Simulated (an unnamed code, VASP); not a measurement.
## ZnSe (Stilleite) in two plane-wave programs

Aim: how closely do two programs agree when they are given the same cell, functional and k mesh? The cell is taken from a series of runs on this material, whose earlier steps may have relaxed, scaled, displaced or heated it; both programs get it as it stands.

Program: the unnamed code. Level of theory: plane waves, with VASP 6.6.1 beside it; LDA. Results are calculated unless marked as measured.

### Step 1. Starting point

Symmetry: R3m, No. 160, trigonal system. Conventional cell: a = 4.094 Å, b = 4.094 Å, c = 9.401 Å, α = 90.00°, β = 90.00°, γ = 120.00°. Nearest to Zn lie 4 Se at 2.42 to 2.47 Å. Nearest to Se lie 4 Zn at 2.42 to 2.47 Å. Farther neighbours and most contacts between anions are not listed.

Coordinates:

```xyz
2
Lattice="-0.1207 2.7743 2.7743 2.7743 -0.1207 2.7743 2.7743 2.7743 -0.1207" Properties=species:S:1:pos:R:3 pbc="T T T"
Zn    0.0194    0.0194    0.0194
Se    4.0515    4.0515    4.0515
```

### Step 2. VASP: zone-centre phonons, LDA

Second derivatives magnify differences that forces hide, and they need a tight electronic threshold.

Lines of VASP's logs that name or quote its potential files are left out.

INCAR

```
SYSTEM = ZnSe
PREC = Accurate
ENCUT = 500
EDIFF = 1E-08
NELM = 120
ISMEAR = 0
SIGMA = 0.01
LREAL = .FALSE.
ALGO = Normal
GGA = PW92
NBANDS = 15
LORBIT = 11
LWAVE = .FALSE.
LCHARG = .FALSE.
ISIF = 2
IBRION = 8
LEPSILON = .TRUE.
LASPH = .TRUE.
GGA_COMPAT = .FALSE.
EFERMI = MIDGAP
KPAR = 2
```

POSCAR

```
ZnSe
1.0
   -0.1207301606      2.7742922821      2.7742922821
    2.7742922821     -0.1207301606      2.7742922821
    2.7742922821      2.7742922821     -0.1207301606
Zn Se
1 1
Direct
    0.0035764393      0.0035764393      0.0035764393
    0.7464235607      0.7464235607      0.7464235607
```

KPOINTS

```
Automatic mesh
0
Gamma
12 12 12
0 0 0
```

The projector-augmented-wave data sets are Zn and Se (LDA family, release 64).

The run is started by

```sh
$ mpirun -np 2 vasp_std
```

Numbers of over 12 decimals in the logs are rounded to 6 here.

The program printed:

```text
[banner, memory and clock lines left out]
running    2 mpi-ranks, on    1 nodes
 distrk:  each k-point on    1 cores,    2 groups
 distr:  one band on    1 cores,    1 groups

 POSCAR found type information on POSCAR ZnSe
 POSCAR found :  2 types and       2 ions
|                                                                             |
|               ----> ADVICE to this user running VASP <----                  |
|                                                                             |
|     You enforced a specific xc type in the INCAR file but a different       |
|     [... a line on the potential file left out ...]
|     I HOPE YOU KNOW WHAT YOU ARE DOING!                                     |
|                                                                             |

 LDA part: xc-table for (Slater(with rela. corr.)+PW92), standard interpolation
 POSCAR, INCAR and KPOINTS ok, starting setup
 FFT: planning ... GRIDC
 FFT: planning ... GRID_SOFT
 FFT: planning ... GRID
 WAVECAR not read
 entering main loop
       N       E                     dE             d eps       ncg     rms          rms(c)
DAV:   1     0.857537428740E+02    0.85754E+02   -0.87058E+03  5670   0.133E+03
DAV:   2    -0.204044039861E+01   -0.87794E+02   -0.82879E+02  6314   0.257E+02
DAV:   3    -0.757936570085E+01   -0.55389E+01   -0.55159E+01  6818   0.640E+01
DAV:   4    -0.762837432818E+01   -0.49009E-01   -0.49002E-01  6839   0.645E+00
DAV:   5    -0.762863027264E+01   -0.25594E-03   -0.25594E-03  7266   0.424E-01    0.478E+00
DAV:   6    -0.734594880257E+01    0.28268E+00   -0.58968E-01  8277   0.260E+01    0.364E+00
DAV:   7    -0.732083571662E+01    0.25113E-01   -0.15676E-01  6713   0.390E+00    0.151E+00
DAV:   8    -0.731662792008E+01    0.42078E-02   -0.34125E-03  8396   0.706E-01    0.406E-01
DAV:   9    -0.731608484376E+01    0.54308E-03   -0.89974E-04  6860   0.249E-01    0.584E-02
DAV:  10    -0.731609893635E+01   -0.14093E-04   -0.85944E-05  6853   0.896E-02    0.152E-02
DAV:  11    -0.731609625056E+01    0.26858E-05   -0.81154E-06  8608   0.491E-02    0.326E-03
DAV:  12    -0.731609629354E+01   -0.42982E-07   -0.17945E-06  6776   0.946E-03    0.201E-03
DAV:  13    -0.731609627911E+01    0.14432E-07   -0.13625E-07  6992   0.369E-03    0.471E-04
DAV:  14    -0.731609628034E+01   -0.12349E-08   -0.85778E-09  4858   0.662E-04
   1 F= -.73160963E+01 E0= -.73160963E+01  d E =0.000000E+00
 Linear response reoptimize wavefunctions to high precision
DAV:   1    -0.731609628072E+01   -0.38153E-09   -0.89564E-10  5460   0.281E-04
DAV:   2    -0.731609628073E+01   -0.10459E-10   -0.17049E-10  3297   0.114E-04
 Linear response G [H, r] |phi>, progress :
  Direction:   1
       N       E                     dE             d eps       ncg     rms
RMM:   1    -0.509547586212E+02   -0.50955E+02    0.17424E+02  9276   0.682E+01
RMM:   2    -0.525709084174E+02   -0.16161E+01   -0.92452E+00  9702   0.226E+01
RMM:   3    -0.527282784215E+02   -0.15737E+00   -0.34725E-01 10165   0.469E+00
RMM:   4    -0.527412511760E+02   -0.12973E-01   -0.25560E-02 10700   0.942E-01
RMM:   5    -0.527413254824E+02   -0.74306E-04   -0.21589E-03 10819   0.247E-01
RMM:   6    -0.527413579671E+02   -0.32485E-04   -0.32811E-04 10991   0.691E-02
RMM:   7    -0.527413544577E+02    0.35095E-05   -0.67292E-05 10887   0.221E-02
RMM:   8    -0.527413527127E+02    0.17449E-05   -0.17357E-05  9519   0.761E-03
RMM:   9    -0.527413519753E+02    0.73743E-06   -0.23017E-05  8569   0.290E-03
RMM:  10    -0.527413517050E+02    0.27032E-06   -0.19411E-05  8010   0.131E-03
RMM:  11    -0.527413516160E+02    0.88967E-07   -0.13366E-05  7137   0.734E-04
RMM:  12    -0.527413515768E+02    0.39233E-07   -0.81092E-06  6556   0.537E-04
RMM:  13    -0.527413515700E+02    0.67276E-08   -0.68972E-06  5878   0.461E-04
RMM:  14    -0.527413515626E+02    0.74399E-08   -0.60986E-06  5263   0.443E-04
RMM:  15    -0.527413515339E+02    0.28686E-07   -0.73481E-06  4771   0.432E-04
RMM:  16    -0.527413515273E+02    0.65843E-08   -0.72455E-06  4350   0.430E-04
 Linear response G [H, r] |phi>, progress :
  Direction:   2
       N       E                     dE             d eps       ncg     rms
RMM:   1    -0.538470829611E+02   -0.53847E+02    0.13522E+02  9411   0.661E+01
RMM:   2    -0.570581436063E+02   -0.32111E+01   -0.86317E+00  9595   0.211E+01
RMM:   3    -0.571601523003E+02   -0.10201E+00   -0.31459E-01 10265   0.433E+00
RMM:   4    -0.571674359097E+02   -0.72836E-02   -0.24180E-02 10729   0.872E-01
RMM:   5    -0.571673810265E+02    0.54883E-04   -0.28577E-03 10764   0.228E-01
RMM:   6    -0.571673422234E+02    0.38803E-04   -0.41584E-04 10975   0.645E-02
RMM:   7    -0.571673314463E+02    0.10777E-04   -0.11500E-04 10884   0.207E-02
RMM:   8    -0.571673259547E+02    0.54917E-05   -0.28101E-05  9523   0.729E-03
[...]
RMM:   4    -0.952078885304E+00   -0.14084E-04   -0.69090E-05 10277   0.246E-02
RMM:   5    -0.952079841356E+00   -0.95605E-06   -0.90557E-06 10190   0.764E-03
RMM:   6    -0.952079879928E+00   -0.38572E-07   -0.90214E-07  8580   0.259E-03
RMM:   7    -0.952080045849E+00   -0.16592E-06   -0.42528E-07  6600   0.102E-03
RMM:   8    -0.952080006605E+00    0.39245E-07    0.26075E-07  6617   0.410E-04
RMM:   9    -0.952080046083E+00   -0.39478E-07   -0.58885E-08  6052   0.193E-04
[...]
RMM:   5    -0.915166789237E+00   -0.77193E-02   -0.12662E-03 23601   0.206E-01    0.347E-02
RMM:   6    -0.916615128308E+00   -0.14483E-02   -0.74550E-05 23631   0.609E-02    0.187E-02
RMM:   7    -0.917029991775E+00   -0.41486E-03   -0.11415E-05 25442   0.162E-02    0.389E-03
RMM:   8    -0.917082405728E+00   -0.52414E-04   -0.34084E-06 24893   0.396E-03    0.110E-03
RMM:   9    -0.917087266510E+00   -0.48608E-05   -0.69157E-07 24088   0.133E-03    0.404E-04
RMM:  10    -0.917088876329E+00   -0.16098E-05   -0.76310E-08 26466   0.459E-04    0.140E-04
RMM:  11    -0.917089726469E+00   -0.85014E-06   -0.79158E-08 20597   0.144E-04    0.413E-05
RMM:  12    -0.917089778721E+00   -0.52252E-07    0.40077E-08 14203   0.732E-05    0.968E-06
 change of polarisation eV/A/(eV/A) component  1 :     1.736     0.312    -0.334
 dielectric tensor                  component  1 :     7.904     1.241    -1.330
 Linear response to external field, progress :
  Direction:   2
       N       E                     dE             d eps       ncg     rms          rms(c)
RMM:   1    -0.836498154923E+00   -0.83650E+00   -0.35561E+00 20039   0.361E+00
RMM:   2    -0.934552839346E+00   -0.98055E-01   -0.16308E-02 25177   0.706E-01    0.144E+00
RMM:   3    -0.892363052793E+00    0.42190E-01   -0.26051E-02 24334   0.873E-01    0.771E-01
RMM:   4    -0.907444734116E+00   -0.15082E-01   -0.29919E-02 25033   0.906E-01    0.146E-01
RMM:   5    -0.915147990045E+00   -0.77033E-02   -0.11387E-03 23586   0.206E-01    0.347E-02
RMM:   6    -0.916613673382E+00   -0.14657E-02   -0.72680E-05 23630   0.611E-02    0.187E-02
RMM:   7    -0.917029152594E+00   -0.41548E-03   -0.97730E-06 25444   0.162E-02    0.390E-03
RMM:   8    -0.917081912126E+00   -0.52760E-04   -0.43850E-06 24866   0.397E-03    0.111E-03
RMM:   9    -0.917086649036E+00   -0.47369E-05    0.63676E-08 24098   0.134E-03    0.405E-04
RMM:  10    -0.917088313521E+00   -0.16645E-05    0.48742E-08 26443   0.462E-04    0.140E-04
RMM:  11    -0.917089163676E+00   -0.85016E-06    0.22288E-07 20598   0.146E-04    0.412E-05
RMM:  12    -0.917089247617E+00   -0.83941E-07    0.46258E-08 14235   0.750E-05    0.977E-06
 change of polarisation eV/A/(eV/A) component  2 :     0.209     1.736    -0.231
 dielectric tensor                  component  2 :     0.830     7.904    -0.920
 Linear response to external field, progress :
  Direction:   3
       N       E                     dE             d eps       ncg     rms          rms(c)
RMM:   1    -0.837222905434E+00   -0.83722E+00   -0.35634E+00 20025   0.361E+00
RMM:   2    -0.934537863064E+00   -0.97315E-01   -0.16264E-02 25175   0.705E-01    0.144E+00
RMM:   3    -0.892379643700E+00    0.42158E-01   -0.26217E-02 24330   0.873E-01    0.771E-01
RMM:   4    -0.907453464083E+00   -0.15074E-01   -0.30003E-02 25031   0.906E-01    0.146E-01
RMM:   5    -0.915168968316E+00   -0.77155E-02   -0.12980E-03 23601   0.206E-01    0.347E-02
RMM:   6    -0.916612530931E+00   -0.14436E-02   -0.54663E-05 23641   0.609E-02    0.186E-02
RMM:   7    -0.917029287865E+00   -0.41676E-03   -0.98798E-06 25445   0.162E-02    0.389E-03
RMM:   8    -0.917081657722E+00   -0.52370E-04   -0.25982E-06 24899   0.395E-03    0.111E-03
RMM:   9    -0.917086657617E+00   -0.49999E-05   -0.96660E-07 24120   0.132E-03    0.404E-04
RMM:  10    -0.917088267796E+00   -0.16102E-05   -0.32555E-07 26409   0.458E-04    0.139E-04
RMM:  11    -0.917089108533E+00   -0.84074E-06   -0.22219E-07 20634   0.144E-04    0.410E-05
RMM:  12    -0.917089158428E+00   -0.49895E-07   -0.92709E-08 14043   0.735E-05    0.945E-06
 change of polarisation eV/A/(eV/A) component  3 :     0.312    -0.335     1.736
 dielectric tensor                  component  3 :     1.243    -1.331     7.904
 Linear response DOF=           2
 Linear response progress:
  Degree of freedom:   1/  2
       N       E                     dE             d eps       ncg     rms          rms(c)
RMM:   1    -0.212985277054E+00   -0.21299E+00   -0.14365E-02 19897   0.202E+00
RMM:   2    -0.211358229113E+00    0.16270E-02   -0.23658E-03 22832   0.357E-01    0.829E-02
RMM:   3    -0.211085542041E+00    0.27269E-03   -0.29023E-05 25685   0.447E-02    0.499E-02
RMM:   4    -0.210749570952E+00    0.33597E-03   -0.16099E-05 26625   0.269E-02    0.260E-03
RMM:   5    -0.210757546866E+00   -0.79759E-05   -0.12369E-07 26357   0.502E-03    0.129E-03
RMM:   6    -0.210762573254E+00   -0.50264E-05   -0.25426E-07 27611   0.208E-03    0.307E-04
RMM:   7    -0.210760900947E+00    0.16723E-05   -0.27869E-08 27161   0.451E-04    0.185E-04
RMM:   8    -0.210761073535E+00   -0.17259E-06   -0.53713E-08 26057   0.185E-04    0.168E-05
RMM:   9    -0.210761076428E+00   -0.28922E-08   -0.96900E-09 28379   0.690E-05    0.600E-06
 first order change of Fermi-energy   0.26791E+00
 force on displaced ion       1 direction 1 :  -5.189  -0.324  -0.324
 Born effective charge ion    1 direction 1 :   2.062  -0.074  -0.074
 Linear response progress:
  Degree of freedom:   2/  2
       N       E                     dE             d eps       ncg     rms          rms(c)
RMM:   1    -0.827635979326E-01   -0.82764E-01    0.10353E-01 34751   0.170E+00
RMM:   2    -0.822641185966E-01    0.49948E-03   -0.31118E-03 22316   0.473E-01    0.113E-01
RMM:   3    -0.824025420383E-01   -0.13842E-03   -0.15819E-04 25124   0.980E-02    0.620E-02
RMM:   4    -0.826718161393E-01   -0.26927E-03   -0.37800E-05 25493   0.442E-02    0.777E-03
RMM:   5    -0.826773537505E-01   -0.55376E-05   -0.62901E-07 25646   0.843E-03    0.368E-03
RMM:   6    -0.826691742497E-01    0.81795E-05    0.12497E-07 25346   0.228E-03    0.149E-03
RMM:   7    -0.826658334688E-01    0.33408E-05    0.21292E-10 25609   0.882E-04    0.236E-04
RMM:   8    -0.826674551805E-01   -0.16217E-05    0.62934E-08 26194   0.289E-04    0.421E-05
RMM:   9    -0.826676865100E-01   -0.23133E-06    0.50678E-08 26731   0.104E-04    0.223E-05
RMM:  10    -0.826674927878E-01    0.19372E-06    0.49476E-08 26341   0.411E-05    0.798E-06
RMM:  11    -0.826675233963E-01   -0.30608E-07    0.48993E-08 24063   0.229E-05    0.239E-06
RMM:  12    -0.826675337187E-01   -0.10322E-07    0.46672E-08 20073   0.165E-05    0.445E-07
RMM:  13    -0.826675328674E-01    0.85126E-09    0.43158E-08 11229   0.148E-05    0.814E-08
 first order change of Fermi-energy  -0.26745E+00
 force on displaced ion       2 direction 1 :  -5.224  -0.325  -0.325
 Born effective charge ion    2 direction 1 :  -2.069   0.073   0.073
 Born effective charges drift removed
 Linear response finished
```

Hardware: 2 MPI ranks of Intel Xeon Platinum 8259CL at 2.50GHz (Skylake/Cascade Lake), shared host.

From OUTCAR (step 2):

```text
ion  position               nearest neighbor table
   1  0.004  0.004  0.004-   2 2.42   2 2.47   2 2.47   2 2.47
   2  0.746  0.746  0.746-   1 2.42   1 2.47   1 2.47   1 2.47

  LATTYP: Found a trigonal (rhomboedric) cell.
 ALAT       =     3.9252988555
 COS(alpha) =     0.4560507099

 Subroutine GETGRP returns: Found  6 space group operations
 (whereof  6 operations were pure point group operations)

The static configuration has the point symmetry C_3v.

 Found    189 irreducible k-points:

   k-points           NKPTS =    189   k-points in BZ     NKDIM =    189   number of bands    NBANDS=     15

   dimension x,y,z NGX =    30 NGY =   30 NGZ =   30
   dimension x,y,z NGXF=    60 NGYF=   60 NGZF=   60

   ENCUT  =  500.0 eV  36.75 Ry    6.06 a.u.   7.16  7.16  7.16*2*pi/ulx,y,z

   NELECT =      18.0000    total number of electrons

 k-points in reciprocal lattice and weights: Automatic mesh
   0.00000000  0.00000000  0.00000000       0.001
   0.08333333 -0.00000000 -0.00000000       0.003
   0.16666667  0.00000000  0.00000000       0.003
   0.25000000  0.00000000  0.00000000       0.003
   0.33333333  0.00000000 -0.00000000       0.003
   0.41666667 -0.00000000 -0.00000000       0.003
   0.50000000  0.00000000  0.00000000       0.002
   0.08333333  0.08333333 -0.00000000       0.003
   0.16666667  0.08333333  0.00000000       0.007
[...]
-0.41666667  0.50000000  0.41666667       0.003
   0.50000000  0.50000000  0.50000000       0.001

 average (electrostatic) potential at core
       1 -38.2073       2 -62.1741

  Total       -0.8788262     -0.8788262     -0.8788262      0.4799270      0.4799270      0.4799270
  in kB      -30.9514867    -30.9514867    -30.9514867     16.9026072     16.9026072     16.9026072
  external PRESSURE =     -30.9514867 kB  Pullay stress =       0.0000000 kB

  energy-cutoff  :      500.00
  volume of cell :       45.49
      direct lattice vectors                 reciprocal lattice vectors
    -0.120730161  2.774292282  2.774292282    -0.168868690  0.176551775  0.176551775
     2.774292282 -0.120730161  2.774292282     0.176551775 -0.168868690  0.176551775
     2.774292282  2.774292282 -0.120730161     0.176551775  0.176551775 -0.168868690

 POSITION                                       TOTAL-FORCE (eV/Angst)
 -----------------------------------------------------------------------------------
      0.01941      0.01941      0.01941         0.002964      0.002964      0.002964
      4.05148      4.05148      4.05148        -0.002964     -0.002964     -0.002964
 -----------------------------------------------------------------------------------
    total drift:                               -0.000202     -0.000202     -0.000202

 MACROSCOPIC STATIC DIELECTRIC TENSOR (including local field effects in DFT)
 ------------------------------------------------------
           7.904060    -0.044425    -0.044425
          -0.044425     7.904060    -0.044425
          -0.044425    -0.044425     7.904060
 ------------------------------------------------------

 PIEZOELECTRIC TENSOR (including local field effects)  for field in x, y, z        (C/m^2)
          XX          YY          ZZ          XY          YZ          ZX
  --------------------------------------------------------------------------------
  x     0.07407    -0.06096    -0.06096     0.00623     0.71924     0.00623
  y    -0.06096     0.07407    -0.06096     0.00623     0.00623     0.71924
  z    -0.06096    -0.06096     0.07407     0.71924     0.00623     0.00623

 BORN EFFECTIVE CHARGES (including local field effects) (in |e|, cummulative output)
 ---------------------------------------------------------------------------------
 ion    1
    1     2.06506    -0.07414    -0.07414
    2    -0.07414     2.06506    -0.07414
    3    -0.07414    -0.07414     2.06506
 ion    2
    1    -2.06506     0.07414     0.07414
    2     0.07414    -2.06506     0.07414
    3     0.07414     0.07414    -2.06506

 Eigenvectors and eigenvalues of the dynamical matrix
 ----------------------------------------------------

   1 f  =    6.323768 THz    39.733404 2PiTHz  210.938185 cm-1    26.152990 meV
             X         Y         Z           dx          dy          dz
      0.019412  0.019412  0.019412     0.426394    0.426394    0.426394
      4.051478  4.051478  4.051478    -0.389258   -0.389258   -0.389258

   2 f  =    5.774781 THz    36.284020 2PiTHz  192.625963 cm-1    23.882565 meV
             X         Y         Z           dx          dy          dz
      0.019412  0.019412  0.019412     0.500523   -0.541366    0.040843
      4.051478  4.051478  4.051478    -0.457084    0.494382   -0.037298

   3 f  =    5.774781 THz    36.284020 2PiTHz  192.625963 cm-1    23.882565 meV
             X         Y         Z           dx          dy          dz
      0.019412  0.019412  0.019412    -0.336138   -0.265397    0.601535
      4.051478  4.051478  4.051478     0.306966    0.242364   -0.549330

   4 f/i=    0.009964 THz     0.062604 2PiTHz    0.332352 cm-1     0.041206 meV
             X         Y         Z           dx          dy          dz
      0.019412  0.019412  0.019412    -0.389258   -0.389258   -0.389258
      4.051478  4.051478  4.051478    -0.426394   -0.426394   -0.426394

   5 f/i=    0.010062 THz     0.063222 2PiTHz    0.335637 cm-1     0.041614 meV
             X         Y         Z           dx          dy          dz
      0.019412  0.019412  0.019412    -0.343615   -0.200767    0.544382
      4.051478  4.051478  4.051478    -0.376271   -0.219847    0.596118

   6 f/i=    0.010062 THz     0.063222 2PiTHz    0.335637 cm-1     0.041614 meV
             X         Y         Z           dx          dy          dz
      0.019412  0.019412  0.019412    -0.430212    0.512686   -0.082473
      4.051478  4.051478  4.051478    -0.471098    0.561409   -0.090311

 MACROSCOPIC STATIC DIELECTRIC TENSOR IONIC CONTRIBUTION
 ------------------------------------------------------
           3.317703    -0.410712    -0.410712
          -0.410712     3.317703    -0.410712
          -0.410712    -0.410712     3.317703
 ------------------------------------------------------

 ELASTIC MODULI CONTR FROM IONIC RELAXATION (kBar)
 Direction    XX          YY          ZZ          XY          YZ          ZX
 --------------------------------------------------------------------------------
 XX         -11.4738    -11.4733    -11.4733    -27.0602    -26.8255    -27.0406
 YY         -11.4733    -11.4738    -11.4733    -27.0406    -27.0602    -26.8255
 ZZ         -11.4733    -11.4733    -11.4738    -26.8255    -27.0406    -27.0602
 XY         -27.0602    -27.0406    -26.8255   -127.9073    -31.1801    -31.1801
 YZ         -26.8255    -27.0602    -27.0406    -31.1801   -127.9073    -31.1801
 ZX         -27.0406    -26.8255    -27.0602    -31.1801    -31.1801   -127.9073
 --------------------------------------------------------------------------------

 PIEZOELECTRIC TENSOR IONIC CONTR  for field in x, y, z        (C/m^2)
          XX          YY          ZZ          XY          YZ          ZX
  --------------------------------------------------------------------------------
  x    -0.09106    -0.09238    -0.09238    -0.00385    -0.59182    -0.05282
  y    -0.09238    -0.09106    -0.09238    -0.05282    -0.00385    -0.59182
  z    -0.09238    -0.09238    -0.09106    -0.59182    -0.05282    -0.00385
```

With a direct gap this small, the dielectric response converges slowly with the mesh, so tensor and charges are uncertain; a mesh that holds the point of the least gap tends to give too large a tensor.

(Continued in part 2 of 2.)

[Lines on the potential files, build, host, timing and source positions are cut from VASP's logs without a mark.]

[Logs are printed without paths, hosts, clocks, repeated set-up lines and the standing remarks that a program may print on its own settings, such as how far it seeks lower states.]

[Hosts, paths, dates, database ids (printed as entryN), source tags and the programs' standing remarks are cut or masked in the printed files.]

[VASP runs that did not converge can be left out without a line of their own.]
